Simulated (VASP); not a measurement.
# TiRh (Pm-3m) in VASP: notebook

Aim: see how the results for TiRh move with the level of theory and the settings. Levels: PBEsol, PBEsol+D3(BJ), LDA. Tasks: single point, relaxation of cell and atoms.

Everything below comes from runs of VASP 6.6.1. Logs are shortened: lines on timing, memory, paths and dates and some standing lists are left out, and cuts for length are marked.

### Step 1. The cell of the first run

It takes space group Pm-3m (No. 221, cubic). Conventional cell: a = 3.072 Å, b = 3.072 Å, c = 3.072 Å, α = 90.00°, β = 90.00°, γ = 90.00°. Within 3.5 Å of Ti (site symmetry m-3m) lie 8 Rh at 2.66 Å and 6 Ti at 3.07 Å. Within 3.5 Å of Rh (site symmetry m-3m) lie 8 Ti at 2.66 Å and 6 Rh at 3.07 Å.

### Step 2. Single point, PBEsol

Contents of INCAR:

```
SYSTEM = TiRh
ALGO = Normal ; EDIFF = 1E-6
ENCUT = 500 ; GGA = PS
GGA_COMPAT = .FALSE. ; ISIF = 2
ISMEAR = -1 ; LASPH = .TRUE.
LCHARG = .FALSE. ; LREAL = .FALSE.
LWAVE = .FALSE. ; NBANDS = 20
NELM = 120 ; PREC = Accurate
SIGMA = 0.1
```

Contents of KPOINTS:

```
k-points
0
G
  10 10 10
  0 0 0
```

Contents of POSCAR:

```
TiRh
1.0
    3.0719813127      0.0000000000      0.0000000000
    0.0000000000      3.0719813127      0.0000000000
    0.0000000000      0.0000000000      3.0719813127
Ti Rh
1 1
Direct
    0.5000000000      0.5000000000      0.5000000000
    0.0000000000      0.0000000000      0.0000000000
```

Potentials or basis: VASP PAW PBE potentials, release 64 (Ti_sv, Rh_pv).

Command:

```sh
$ cat potpaw_PBE.64/Ti_sv/POTCAR potpaw_PBE.64/Rh_pv/POTCAR > POTCAR
$ mpirun -np 1 vasp_std > vasp.out
```

OUTCAR:

```text
SYSTEM = TiRh
   EDIFF = 1E-6
   ENCUT = 500
   GGA = PS
   ISIF = 2
   ISMEAR = -1
   LASPH = .TRUE.
   LREAL = .FALSE.
   NELM = 120
   PREC = Accurate

 ion  position               nearest neighbor table
   1  0.500  0.500  0.500-   2 2.66   2 2.66   2 2.66   2 2.66   2 2.66   2 2.66   2 2.66   2 2.66

   2  0.000  0.000  0.000-   1 2.66   1 2.66   1 2.66   1 2.66   1 2.66   1 2.66   1 2.66   1 2.66

  LATTYP: Found a simple cubic cell.
 ALAT       =     3.0719813127

  Lattice vectors:

 A1 = (   3.0719813127,   0.0000000000,   0.0000000000)
 A2 = (   0.0000000000,   3.0719813127,   0.0000000000)
 A3 = (   0.0000000000,   0.0000000000,   3.0719813127)

Analysis of symmetry for initial positions (statically):
=====================================================================
 Subroutine PRICEL returns:
 Original cell was already a primitive cell.

 Routine SETGRP: Setting up the symmetry group for a
 simple cubic supercell.

 Subroutine GETGRP returns: Found 48 space group operations
 (whereof 48 operations were pure point group operations)
 out of a pool of 48 trial point group operations.

The static configuration has the point symmetry O_h .

Analysis of symmetry for dynamics (positions and initial velocities):
=====================================================================
 Subroutine PRICEL returns:
 Original cell was already a primitive cell.

 Routine SETGRP: Setting up the symmetry group for a
 simple cubic supercell.

 Subroutine GETGRP returns: Found 48 space group operations
 (whereof 48 operations were pure point group operations)
 out of a pool of 48 trial point group operations.

The dynamic configuration has the point symmetry O_h .

 Subroutine INISYM returns: Found 48 space group operations
 (whereof 48 operations are pure point group operations),
 and found     1 'primitive' translations

----------------------------------------------------------------------------------------

                                     Primitive cell

  volume of cell :      28.9905

  direct lattice vectors                    reciprocal lattice vectors
     3.071981313  0.000000000  0.000000000     0.325522814  0.000000000  0.000000000
     0.000000000  3.071981313  0.000000000     0.000000000  0.325522814  0.000000000
     0.000000000  0.000000000  3.071981313     0.000000000  0.000000000  0.325522814

  length of vectors
     3.071981313  3.071981313  3.071981313     0.325522814  0.325522814  0.325522814

  position of ions in fractional coordinates (direct lattice)
     0.500000000  0.500000000  0.500000000
     0.000000000  0.000000000  0.000000000

  ion indices of the primitive-cell ions
   primitive index   ion index
                 1           1
                 2           2

----------------------------------------------------------------------------------------

 KPOINTS: k-points

Automatic generation of k-mesh.
 Grid dimensions read from file:
 generate k-points for:   10   10   10

 Generating k-lattice:

  Cartesian coordinates                     Fractional coordinates (reciprocal lattice)
     0.032552281  0.000000000  0.000000000     0.100000000  0.000000000  0.000000000
     0.000000000  0.032552281  0.000000000     0.000000000  0.100000000  0.000000000
     0.000000000  0.000000000  0.032552281     0.000000000  0.000000000  0.100000000

  Length of vectors
     0.032552281  0.032552281  0.032552281

  Shift w.r.t. Gamma in fractional coordinates (k-lattice)
     0.000000000  0.000000000  0.000000000

 Subroutine IBZKPT returns following result:
 ===========================================

 Found     56 irreducible k-points:

 Following reciprocal coordinates:
            Coordinates               Weight
  0.000000  0.000000  0.000000      1.000000
  0.100000  0.000000  0.000000      6.000000
  0.200000  0.000000  0.000000      6.000000
  0.300000  0.000000  0.000000      6.000000
  0.400000  0.000000  0.000000      6.000000
  0.500000  0.000000  0.000000      3.000000
[... 16 lines left out ...]
  0.200000  0.100000  0.100000     24.000000
  0.300000  0.100000  0.100000     24.000000
 [... further k-points ...]
   k-points           NKPTS =     56   k-points in BZ     NKDIM =     56   number of bands    NBANDS=     20
   number of dos      NEDOS =    301   number of ions     NIONS =      2
   total plane-waves  NPLWV =  13824
   dimension x,y,z NGX =    24 NGY =   24 NGZ =   24
   dimension x,y,z NGXF=    48 NGYF=   48 NGZF=   48
   ions per type =               1   1
   NGX,Y,Z   is equivalent  to a cutoff of  12.99, 12.99, 12.99 a.u.
   NGXF,Y,Z  is equivalent  to a cutoff of  25.98, 25.98, 25.98 a.u.
 SYSTEM =  TiRh
   PREC   = accura    normal or accurate (medium, high low for compatibility)
   ISTART =      0    job   : 0-new  1-cont  2-samecut
   ICHARG =      2    charge: 1-file 2-atom 10-const
   ISPIN  =      1    spin polarized calculation?
   LNONCOLLINEAR =      F non collinear calculations
[... 33 lines left out ...]
   LEPSILON=     F    determine dielectric tensor
   LRPA    =     F    only Hartree local field effects (RPA)
 non-spin polarized calculation
  energy-cutoff  :      500.00
  volume of cell :       28.99
 maximum number of plane-waves:       756
 NGX is ok and might be reduce to    24
   NGX = 11   NGY = 11   NGZ = 11

 number of electron      27.0000016 magnetization

 Free energy of the ion-electron system (eV)
  ---------------------------------------------------
  ext. energy  EPLUGINS =         0.00000000
  ---------------------------------------------------
  free energy    TOTEN  =       -17.96638587 eV

  energy without entropy =      -17.87879182  energy(sigma->0) =      -17.92258885

 E-fermi :  11.1539     XC(G=0): -13.2073

 val. band max:       11.1383460861   @ k =   0.5000   0.2000   0.2000
 cond. band min:      11.1562947953   @ k =   0.5000   0.4000   0.3000
 fundamental gap:      0.0179487092
 Fermi energy:        11.1539068938

 k-point     1 :       0.0000    0.0000    0.0000
  band No.  band energies     occupation
      1     -46.1496      2.00000
      2     -35.6797      2.00000
      3     -35.6797      2.00000
      4     -35.6797      2.00000
      5     -22.3748      2.00000
      6     -22.3748      2.00000
[... 12 lines left out ...]
     19      19.9025      0.00000
     20      19.9025      0.00000

 k-point     2 :       0.1000    0.0000    0.0000
  band No.  band energies     occupation
      1     -46.1479      2.00000
      2     -35.6883      2.00000
      3     -35.6786      2.00000
      4     -35.6786      2.00000
      5     -22.3984      2.00000
      6     -22.3744      2.00000
[... 12 lines left out ...]
     19      19.1283      0.00000
     20      20.4571      0.00000

 k-point     3 :       0.2000    0.0000    0.0000
  band No.  band energies     occupation
      1     -46.1434      2.00000
      2     -35.7106      2.00000
      3     -35.6758      2.00000
      4     -35.6758      2.00000
      5     -22.4598      2.00000
      6     -22.3731      2.00000
[... 12 lines left out ...]
     19      17.4608      0.00000
     20      21.8486      0.00000

 k-point     4 :       0.3000    0.0000    0.0000
  band No.  band energies     occupation
      1     -46.1379      2.00000
      2     -35.7381      2.00000
      3     -35.6722      2.00000
      4     -35.6722      2.00000
      5     -22.5349      2.00000
      6     -22.3716      2.00000
[... 12 lines left out ...]
     19      15.7631      0.00000
     20      23.6863      0.00000

 k-point     5 :       0.4000    0.0000    0.0000
  band No.  band energies     occupation
      1     -46.1334      2.00000
      2     -35.7602      2.00000
      3     -35.6693      2.00000
      4     -35.6693      2.00000
      5     -22.5951      2.00000
      6     -22.3704      2.00000
[... 12 lines left out ...]
     19      14.6630      0.00000
     20      25.7032      0.00000
[... 353 lines left out ...]
      6     -22.5624      2.00000
[... 12 lines left out ...]
     19      13.9997      0.00000
     20      19.7103      0.00000

 k-point    22 :       0.1000    0.1000    0.1000
  band No.  band energies     occupation
      1     -46.1443      2.00000
      2     -35.6876      2.00000
      3     -35.6876      2.00000
      4     -35.6839      2.00000
      5     -22.4036      2.00000
      6     -22.3929      2.00000
[... 12 lines left out ...]
     19      19.9356      0.00000
     20      19.9356      0.00000

 k-point    23 :       0.2000    0.1000    0.1000
  band No.  band energies     occupation
      1     -46.1395      2.00000
      2     -35.7098      2.00000
      3     -35.6847      2.00000
      4     -35.6829      2.00000
      5     -22.4566      2.00000
      6     -22.3945      2.00000
[... 12 lines left out ...]
     19      18.2368      0.00000
     20      21.2208      0.00000

 k-point    24 :       0.3000    0.1000    0.1000
  band No.  band energies     occupation
      1     -46.1335      2.00000
      2     -35.7381      2.00000
      3     -35.6810      2.00000
      4     -35.6807      2.00000
      5     -22.5283      2.00000
      6     -22.3905      2.00000
[... 12 lines left out ...]
     19      16.3807      0.00000
     20      22.5521      0.00000

 [... further k-points ...]
[... 5 lines left out ...]
  --------------------------------------------------------------------------------------
  -------------------------------------------------------------------------------------
  Total       -0.0228089     -0.0228089     -0.0228089     -0.0000000      0.0000000      0.0000000
  in kB       -1.2605474     -1.2605474     -1.2605474     -0.0000000      0.0000000      0.0000000
  external PRESSURE =      -1.2605474 kB  Pullay stress =       0.0000000 kB

 VOLUME and BASIS-vectors are now :
 -----------------------------------------------------------------------------
  energy-cutoff  :      500.00
  volume of cell :       28.99
      direct lattice vectors                 reciprocal lattice vectors
     3.071981313  0.000000000  0.000000000     0.325522814  0.000000000  0.000000000
     0.000000000  3.071981313  0.000000000     0.000000000  0.325522814  0.000000000
     0.000000000  0.000000000  3.071981313     0.000000000  0.000000000  0.325522814

 POSITION                                       TOTAL-FORCE (eV/Angst)
 -----------------------------------------------------------------------------------
      1.53599      1.53599      1.53599         0.000000      0.000000      0.000000
      0.00000      0.00000      0.00000         0.000000      0.000000      0.000000
 -----------------------------------------------------------------------------------
    total drift:                                0.000000      0.000000     -0.000000

  FREE ENERGIE OF THE ION-ELECTRON SYSTEM (eV)
  ---------------------------------------------------
  free  energy   TOTEN  =       -17.9663858691 eV

  energy  without entropy=      -17.8787918246  energy(sigma->0) =      -17.92258885
```

It took 13 s on 1 thread of Intel Xeon Platinum 8375C at 2.90GHz (Ice Lake), shared host; peak memory 0.16 GiB.

Results:

| Property | Result |
| --- | --- |
| Free energy | -17.9664 eV |
| Pressure | -0.1 GPa |
| Band gap on the k mesh | zero (an odd number of electrons rules out a gap without spin polarisation) |

Caveat: the PAW data sets were made with another functional, which shifts forces and pressure a little.

### Step 3. Relaxation of cell and atoms, PBEsol+D3(BJ)

This run uses another cell than the first one, of 15.12 Å³/atom.

Contents of INCAR:

```
SYSTEM = TiRh
PREC = Accurate
ENCUT = 500
EDIFF = 1E-7
ISMEAR = -1
SIGMA = 0.1
LREAL = .FALSE.
LASPH = .TRUE.
NELM = 120
ALGO = Normal
ISIF = 3
LWAVE = .FALSE.
LCHARG = .FALSE.
GGA = PS
IVDW = 12
IBRION = 2
NSW = 80
EDIFFG = -0.05
GGA_COMPAT = .FALSE.
NELMIN = 4
```

Contents of KPOINTS:

```
Automatic mesh
0
G
  10 10 10
  0 0 0
```

Contents of POSCAR:

```
TiRh
1.0
    3.1152020000      0.0000000000      0.0000000000
    0.0000000000      3.1152020000      0.0000000000
    0.0000000000      0.0000000000      3.1152020000
Ti Rh
1 1
Direct
    0.5000000000      0.5000000000      0.5000000000
    0.0000000000      0.0000000000      0.0000000000
```

Potentials or basis: VASP PAW PBE potentials, release 64 (Ti_sv, Rh_pv).

Command:

```sh
$ cat potpaw_PBE.64/Ti_sv/POTCAR potpaw_PBE.64/Rh_pv/POTCAR > POTCAR
$ mpirun -np 1 vasp_std > vasp.out
```

Run time: 46 s. Hardware: 1 thread of Intel Xeon Platinum 8375C at 2.90GHz (Ice Lake), shared host; peak memory 0.17 GiB.

Results (log left out):

* Free energy: -19.2766 eV
* Relaxed volume: 14.00 Å³/atom
* Relaxed cell: a = 3.037 Å, b = 3.037 Å, c = 3.037 Å, α = 90.00°, β = 90.00°, γ = 90.00°
* Space group after relaxing (to 0.1 Å): Pm-3m (No. 221)
* Energy gained by relaxing: 54.2 meV/atom
* Ionic steps: 4
* Pressure after relaxing: -0.1 GPa
* Band gap on the k mesh: zero (an odd number of electrons rules out a gap without spin polarisation)
* Dispersion energy per atom: -0.666 eV

Step by step:
```
step  energy change (eV)  largest force (eV/Å)  pressure (GPa)  volume (Å³)
   1              0.0000                0.0000          -14.50        30.23
   2              0.2427                0.0000           37.41        24.63
   3             -0.1082                0.0000           -0.65        28.08
   4             -0.1083                0.0000           -0.09        28.01
```

Final structure:
```xyz
2
Lattice="3.0369 0.0000 0.0000 0.0000 3.0369 0.0000 0.0000 0.0000 3.0369" Properties=species:S:1:pos:R:3 pbc="T T T"
Ti    1.5184    1.5184    1.5184
Rh    0.0000    0.0000    0.0000
```

Levels at points of the mesh, in eV from the Fermi level:
```
           k point  band 11  band 12  band 13  band 14  band 15  band 16
(0.00, 0.00, 0.00)    -2.57    -2.57    -2.57     0.84     0.84     2.70
(0.50, 0.00, 0.00)    -2.88    -2.88    -1.85    -1.33     0.27     0.27
(0.50, 0.50, 0.00)    -4.00    -0.90    -0.04     0.76     0.76     1.28
(0.50, 0.50, 0.50)    -2.00    -2.00    -2.00    -0.82    -0.82     2.64
```

Caveat: the PAW data sets were made with another functional, which shifts forces and pressure a little.

### Step 4. Relaxation of cell and atoms, PBEsol

This run uses another cell than the first one, of 15.12 Å³/atom.

Contents of INCAR:

```
PREC = Accurate ; ENCUT = 500
EDIFF = 1E-7 ; ISMEAR = -1
SIGMA = 0.1 ; LREAL = False
LASPH = True ; NELM = 120
ALGO = Normal ; ISIF = 3
LWAVE = False ; LCHARG = False
GGA = PS ; IBRION = 2
NSW = 80 ; EDIFFG = -0.05
GGA_COMPAT = False ; NELMIN = 4
```

Contents of KPOINTS:

```
regular mesh
0
Gamma
  10 10 10
```

POSCAR is that of step 3.

Command:

```sh
$ cat potpaw_PBE.64/Ti_sv/POTCAR potpaw_PBE.64/Rh_pv/POTCAR > POTCAR
$ mpirun -np 1 vasp_std > vasp.out
```

Wall time 34 s (1 thread of Intel Xeon Platinum 8375C at 2.90GHz (Ice Lake), shared host); peak memory 0.16 GiB.

Results (log left out):

```
Free energy                           : -17.9671 eV
Relaxed volume                        : 14.50 Å³/atom
Relaxed cell                          : a = 3.073 Å, b = 3.073 Å, c = 3.073 Å, α = 90.00°, β = 90.00°, γ = 90.00°
Space group after relaxing (to 0.1 Å) : Pm-3m (No. 221)
Energy gained by relaxing             : 16.0 meV/atom
Ionic steps                           : 3
Pressure after relaxing               : -0.2 GPa
Band gap on the k mesh                : zero (an odd number of electrons rules out a gap without spin polarisation)
```

The path:
```tsv
step	energy change (eV)	largest force (eV/Å)	pressure (GPa)	volume (Å³)
1	0.0000	0.0000	-7.90	30.23
2	0.0578	0.0000	16.10	27.08
3	-0.0320	0.0000	-0.16	29.01
```

Final structure:
```xyz
2
Lattice="3.0725 0.0000 0.0000 0.0000 3.0725 0.0000 0.0000 0.0000 3.0725" Properties=species:S:1:pos:R:3 pbc="T T T"
Ti    1.5363    1.5363    1.5363
Rh    0.0000    0.0000    0.0000
```

Levels at points of the mesh, in eV from the Fermi level:
| k point | band 10 | band 11 | band 12 | band 13 | band 14 | band 15 | band 16 | band 17 |
| --- | --- | --- | --- | --- | --- | --- | --- | --- |
| (0.00, 0.00, 0.00) | -5.45 | -2.45 | -2.45 | -2.45 | 0.81 | 0.81 | 2.58 | 2.58 |
| (0.50, 0.00, 0.00) | -3.67 | -2.76 | -2.76 | -1.77 | -1.22 | 0.28 | 0.28 | 0.56 |
| (0.50, 0.50, 0.00) | -3.81 | -3.81 | -0.87 | -0.05 | 0.71 | 0.71 | 1.23 | 2.45 |
| (0.50, 0.50, 0.50) | -4.19 | -1.91 | -1.91 | -1.91 | -0.80 | -0.80 | 2.52 | 2.52 |

Caveat: the PAW data sets were made with another functional, which shifts forces and pressure a little.

### Step 5. Relaxation of cell and atoms, LDA

This run uses another cell than the first one, of 15.12 Å³/atom.

Contents of INCAR:

```
SYSTEM = TiRh
ALGO = Normal
EDIFF = 1E-7
EDIFFG = -0.05
ENCUT = 500
GGA = CA
GGA_COMPAT = .FALSE.
IBRION = 2
ISIF = 3
ISMEAR = -1
LASPH = .TRUE.
LCHARG = .FALSE.
LREAL = .FALSE.
LWAVE = .FALSE.
NELM = 120
NELMIN = 4
NSW = 80
PREC = Accurate
SIGMA = 0.1
```

Contents of KPOINTS:

```
k-points
0
G
  10 10 10
  0 0 0
```

POSCAR is that of step 4.

Potentials or basis: VASP PAW LDA potentials, release 64 (Ti_sv, Rh_pv).

Command:

```sh
$ cat potpaw_LDA.64/Ti_sv/POTCAR potpaw_LDA.64/Rh_pv/POTCAR > POTCAR
$ mpirun -np 1 vasp_std > vasp.out
```

It took 32 s on 1 thread of Intel Xeon Platinum 8375C at 2.90GHz (Ice Lake), shared host; peak memory 0.15 GiB.

The run converged. Its results:

```yaml
Free_energy: -18.7423 eV
Relaxed_volume: 14.18 Å³/atom
Relaxed_cell: a = 3.049 Å, b = 3.049 Å, c = 3.049 Å, α = 90.00°, β = 90.00°, γ = 90.00°
Space_group_after_relaxing_to_0.1_Å: Pm-3m (No. 221)
Energy_gained_by_relaxing: 40.3 meV/atom
Ionic_steps: 3
Pressure_after_relaxing: -0.5 GPa
Band_gap_on_the_k_mesh: zero (an odd number of electrons rules out a gap without spin polarisation)
```

The path:
| step | energy change (eV) | largest force (eV/Å) | pressure (GPa) | volume (Å³) |
| --- | --- | --- | --- | --- |
| 1 | 0.0000 | 0.0000 | -12.57 | 30.23 |
| 2 | 0.1765 | 0.0000 | 30.69 | 25.33 |
| 3 | -0.0806 | 0.0000 | -0.48 | 28.35 |

Final structure:
```
CELL_PARAMETERS angstrom
3.04934 0.00000 0.00000
0.00000 3.04934 0.00000
0.00000 0.00000 3.04934
ATOMIC_POSITIONS crystal
Ti 0.50000 0.50000 0.50000
Rh 0.00000 0.00000 0.00000
```

Levels at points of the mesh, in eV from the Fermi level:
| k point | band 9 | band 10 | band 11 | band 12 | band 13 | band 14 | band 15 | band 16 | band 17 |
| --- | --- | --- | --- | --- | --- | --- | --- | --- | --- |
| (0.00, 0.00, 0.00) | -5.62 | -5.62 | -2.53 | -2.53 | -2.53 | 0.82 | 0.82 | 2.65 | 2.65 |
| (0.50, 0.00, 0.00) | -4.27 | -3.66 | -2.82 | -2.82 | -1.81 | -1.29 | 0.26 | 0.26 | 0.62 |
| (0.50, 0.50, 0.00) | -5.45 | -3.93 | -3.93 | -0.88 | -0.05 | 0.82 | 0.82 | 1.25 | 2.49 |
| (0.50, 0.50, 0.50) | -4.27 | -4.27 | -1.96 | -1.96 | -1.96 | -0.81 | -0.81 | 2.57 | 2.57 |

### Step 6. Overview

| task | level | potentials or basis | cell | gap on the mesh (eV) | pressure (GPa) | relaxed volume (Å³/atom) |
| --- | --- | --- | --- | --- | --- | --- |
| single point | PBEsol | VASP PAW PBE potentials, release 64 (Ti_sv, Rh_pv) | a = 3.072 Å, 2 atoms | none | -0.1 | - |
| relaxation of cell and atoms | PBEsol+D3(BJ) | VASP PAW PBE potentials, release 64 (Ti_sv, Rh_pv) | relaxed from a = 3.115 Å, 2 atoms | none | -0.1 | 14.00 |
| relaxation of cell and atoms | PBEsol | VASP PAW PBE potentials, release 64 (Ti_sv, Rh_pv) | relaxed from a = 3.115 Å, 2 atoms | none | -0.2 | 14.50 |
| relaxation of cell and atoms | LDA | VASP PAW LDA potentials, release 64 (Ti_sv, Rh_pv) | relaxed from a = 3.115 Å, 2 atoms | none | -0.5 | 14.18 |

Alike in all rows: no spin polarisation; k mesh 10 × 10 × 10; cutoff (eV) 500; smearing fermi-dirac 0.1 eV.

Caveats: the PAW data sets were made with another functional, which shifts forces and pressure a little (at least some runs).

Absolute energies hang on the potentials; compare differences alone.
